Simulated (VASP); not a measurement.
# Tl4C in VASP: single point with PBEsol

Aim: the single point of Tl4C with PBEsol.

Everything below comes from runs of VASP 6.6.1. Logs are shortened: lines on timing, memory, paths and dates and some standing lists are left out, and cuts for length are marked.

### Step 1. The cell of the first run

The cell holds a slab with vacuum, 5 atoms: a = 3.502 Å, b = 3.502 Å, c = 27.091 Å, α = 90.00°, β = 90.00°, γ = 120.00°.

### Step 2. Single point, PBEsol

Input file INCAR:

```
PREC = Accurate
ENCUT = 520
EDIFF = 1E-6
ISMEAR = 0
SIGMA = 0.1
LREAL = F
LASPH = T
NELM = 80
ALGO = Normal
ISIF = 2
LWAVE = F
LCHARG = F
LDIPOL = T
IDIPOL = 3
DIPOL = 0.5 0.5 0.505
GGA = PS
NBANDS = 36
```

Input file KPOINTS:

```
regular mesh
0
Gamma
  9 9 1
```

Input file POSCAR:

```
Tl4C
1.0
    3.5018736786      0.0000000000      0.0000000000
   -1.7509368393      3.0327115666      0.0000000000
    0.0000000000      0.0000000000     27.0910024653
Tl C
4 1
Direct
    0.6666666667      0.3333333333      0.3137573078
    0.3333333333      0.6666666667      0.4133106863
    0.6666666667      0.3333333333      0.5090112278
    0.3333333333      0.6666666667      0.6073192158
    0.3333333333      0.9166666667      0.6801625853
```

Potentials or basis: VASP PAW PBE potentials, release 64 (Tl_d, C).

The run is started by

```console
$ cat potpaw_PBE.64/Tl_d/POTCAR potpaw_PBE.64/C/POTCAR > POTCAR
$ mpirun -np 1 vasp_std > vasp.out
```

OUTCAR:

```text
PREC = Accurate
   ENCUT = 520
   EDIFF = 1E-6
   ISMEAR = 0
   LREAL = F
   LASPH = T
   NELM = 80
   ISIF = 2
   GGA = PS

 ion  position               nearest neighbor table
   1  0.667  0.333  0.314-   2 3.37   2 3.37   2 3.37
   2  0.333  0.667  0.413-   3 3.29   3 3.29   3 3.29   1 3.37   1 3.37   1 3.37
   3  0.667  0.333  0.509-   2 3.29   2 3.29   2 3.29   4 3.34   4 3.34   4 3.34
   4  0.333  0.667  0.607-   5 2.16   3 3.34   3 3.34   3 3.34
   5  0.333  0.917  0.680-   4 2.16

  LATTYP: Found a hexagonal cell.
 ALAT       =     3.5018736786
 C/A-ratio  =     7.7361449760

  Lattice vectors:

 A1 = (   3.5018736786,   0.0000000000,   0.0000000000)
 A2 = (  -1.7509368393,   3.0327115666,   0.0000000000)
 A3 = (   0.0000000000,   0.0000000000,  27.0910024653)

Analysis of symmetry for initial positions (statically):
=====================================================================
 Subroutine PRICEL returns:
 Original cell was already a primitive cell.

 Routine SETGRP: Setting up the symmetry group for a
 hexagonal supercell.

 Subroutine GETGRP returns: Found  1 space group operations
 (whereof  1 operations were pure point group operations)
 out of a pool of 24 trial point group operations.

The static configuration has the point symmetry C_1 .

Analysis of symmetry for dynamics (positions and initial velocities):
=====================================================================
 Subroutine PRICEL returns:
 Original cell was already a primitive cell.

 Routine SETGRP: Setting up the symmetry group for a
 hexagonal supercell.

 Subroutine GETGRP returns: Found  1 space group operations
 (whereof  1 operations were pure point group operations)
 out of a pool of 24 trial point group operations.

The dynamic configuration has the point symmetry C_1 .

 Subroutine INISYM returns: Found  1 space group operations
 (whereof  1 operations are pure point group operations),
 and found     1 'primitive' translations

----------------------------------------------------------------------------------------

                                     Primitive cell

  volume of cell :     287.7111

  direct lattice vectors                    reciprocal lattice vectors
     3.501873679  0.000000000  0.000000000     0.285561414  0.164868959  0.000000000
    -1.750936839  3.032711567  0.000000000     0.000000000  0.329737919  0.000000000
     0.000000000  0.000000000 27.091002465     0.000000000  0.000000000  0.036912624

  length of vectors
[... 96 lines left out ...]
   POTIM  = 0.5000    time-step for ionic-motion
   TEBEG  =    0.0;   TEEND  =   0.0 temperature during run
   PSTRESS=    0.0 pullay stress
   NELECT =      56.0000    total number of electrons
   NUPDOWN=      -1.0000    fix difference up-down
   EMIN   =  10.00;   EMAX   =-10.00  energy-range for DOS
   EFERMI =   0.00;   METHOD = LEGACY
   ISMEAR =     0;   SIGMA  =   0.10  broadening in eV -4-tet -1-fermi 0-gaus
   EFERMI_NEDOS =   21; number of points for ismear=-14 and -15
   IALGO  =     38    algorithm
   IMIX   =      4    mixing-type and parameters
     AMIX     =   0.40;   BMIX     =  1.00
     AMIX_MAG =   1.60;   BMIX_MAG =  1.00
  volume/ion in A,a.u.               =      57.54       388.31
  Fermi-wavevector in a.u.,A,eV,Ry     =   0.948750  1.792878 12.246975  0.900127
  Thomas-Fermi vector in A             =   2.076968
   LORBIT       =      0    0 simple, 1 ext, 2 COOP (PROOUT), +10 PAW based schemes
   GGA     = PS    functional components
   LHFCALC =     F    Hartree Fock is set to
   AEXX    =    0.0000 exact exchange contribution
   IVDW    =     0    specifies the selected vdW correction
   LEPSILON=     F    determine dielectric tensor
   LRPA    =     F    only Hartree local field effects (RPA)
 non-spin polarized calculation
 Gauss-broadening in eV      SIGMA  =   0.10
  energy-cutoff  :      520.00
  volume of cell :      287.71
 maximum number of plane-waves:      7817
 NGX is ok and might be reduce to    28
   NGX = 13   NGY = 13   NGZ =101

 number of electron      55.9999994 magnetization

 dipolmoment           0.000000      0.000000      0.176260 electrons x Angstroem

 Free energy of the ion-electron system (eV)
  ---------------------------------------------------
  ext. energy  EPLUGINS =         0.00000000
  ---------------------------------------------------
  free energy    TOTEN  =       -13.14794185 eV

  energy without entropy =      -13.12946896  energy(sigma->0) =      -13.13870540

 E-fermi :  -0.2259     XC(G=0):  -5.0904

 val. band max:       -0.2294658268   @ k =  -0.1111   0.4444   0.0000
 cond. band min:      -0.2132458743   @ k =   0.1111   0.3333   0.0000
 fundamental gap:      0.0162199525
 Fermi energy:        -0.2258793453

 k-point     1 :       0.0000    0.0000    0.0000
  band No.  band energies     occupation
      1     -12.4514      2.00000
      2     -12.0675      2.00000
      3     -11.9562      2.00000
      4     -11.8823      2.00000
      5     -11.8807      2.00000
      6     -11.8592      2.00000
[... 925 lines left out ...]
     35       3.3715      0.00000
     36       4.2882      0.00000

 [... further k-points ...]

------------------------ aborting loop because EDIFF is reached ----------------------------------------

 vacuum level on the upper side and lower side of the slab       (xc-potential included)         1.375        -1.483

  FORCE on cell =-STRESS in cart. coord.  units (eV):
  Direction    XX          YY          ZZ          XY          YZ          ZX
  --------------------------------------------------------------------------------------
  -------------------------------------------------------------------------------------
  Total       -2.0444621     -1.5885229      0.2721099     -0.0752908      0.6601788     -0.1733330
  in kB      -11.3849987     -8.8460094      1.5152988     -0.4192720      3.6763384     -0.9652398
  external PRESSURE =      -6.2385698 kB  Pullay stress =       0.0000000 kB

 VOLUME and BASIS-vectors are now :
 -----------------------------------------------------------------------------
  energy-cutoff  :      520.00
  volume of cell :      287.71
      direct lattice vectors                 reciprocal lattice vectors
     3.501873679  0.000000000  0.000000000     0.285561414  0.164868959  0.000000000
    -1.750936839  3.032711567  0.000000000     0.000000000  0.329737919  0.000000000
     0.000000000  0.000000000 27.091002465     0.000000000  0.000000000  0.036912624

 POSITION                                       TOTAL-FORCE (eV/Angst)
 -----------------------------------------------------------------------------------
      1.75094      1.01090      8.50000        -0.006459      0.014646     -0.021265
     -0.00000      2.02181     11.19700        -0.032560     -0.011903     -0.133019
      1.75094      1.01090     13.78962        -0.015822      0.068952      0.201569
     -0.00000      2.02181     16.45289         0.276604     -0.526428     -0.046788
     -0.43773      2.77999     18.42629        -0.221763      0.454733     -0.000497
 -----------------------------------------------------------------------------------
    total drift:                                0.000011      0.000063     -0.000750

  FREE ENERGIE OF THE ION-ELECTRON SYSTEM (eV)
  ---------------------------------------------------
  free  energy   TOTEN  =       -13.1479418505 eV

  energy  without entropy=      -13.1294689567  energy(sigma->0) =      -13.13870540

 vacuum level on the upper side and lower side of the slab         6.252         3.251
```

It took 6.9 min on 1 thread of Intel Xeon 6975P-C (Granite Rapids), shared host; peak memory 0.63 GiB.

Results:

- Free energy: -13.1479 eV
- Largest force: 0.597 eV/Å
- Band gap on the k mesh: zero (bands 28 and 29 overlap by 1.98 eV)

Forces in eV/Å, atoms in the order of the input:
```
Tl  -0.006  0.015 -0.021
Tl  -0.033 -0.012 -0.133
Tl  -0.016  0.069  0.202
Tl   0.277 -0.526 -0.047
C   -0.222  0.455  0.000
```

Caveat: the PAW data sets were made with another functional, which shifts forces and pressure a little; spin-orbit coupling is left out, which moves the levels of the heavy elements.
